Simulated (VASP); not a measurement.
YHg, 2 atoms in the cell. The typed cell holds 2 atoms: a = 3.680 Å, b = 3.680 Å, c = 3.680 Å, α = 90.00°, β = 90.00°, γ = 90.00°.  The cell isn't the ideal one: grid = ENCUT=900 k=18x18x18 ISMEAR=1 SIGMA=0.1 PREC=Accurate EDIFF=1e-08 LREAL=False ADDGRID=False LASPH=True; atoms moved at random, drawn with an rms of 0.1 Å.

- Program: VASP 6.6.1
- Task: single point
- Functional: PBEsol
- Potentials or basis: VASP PAW PBE potentials, release 64 (Hg, Y_sv)
- Cutoff: 900 eV
- k mesh: 18 × 18 × 18
- Occupations: methfessel-paxton, width 0.1 eV
- Spin: no spin polarisation
- Further INCAR settings: ADDGRID = False; ALGO = Normal; EDIFF = 1e-08

Potentials or basis: VASP PAW PBE potentials, release 64 (Hg, Y_sv).

Command:

```sh
$ cat potpaw_PBE.64/Hg/POTCAR potpaw_PBE.64/Y_sv/POTCAR > POTCAR
$ mpirun -np 1 vasp_std > vasp.out
```

Hardware: 1 thread of Intel(R) Xeon(R) Platinum 8259CL CPU @ 2.50GHz (Skylake/Cascade Lake), with other jobs on the host.

Q: How long does it take, and how much memory?

A: It took 61 min on 1 thread of Intel(R) Xeon(R) Platinum 8259CL CPU @ 2.50GHz (Skylake/Cascade Lake), on a shared host, peak memory 5.5 GiB. Counts: scf iterations 14, k points 2920.
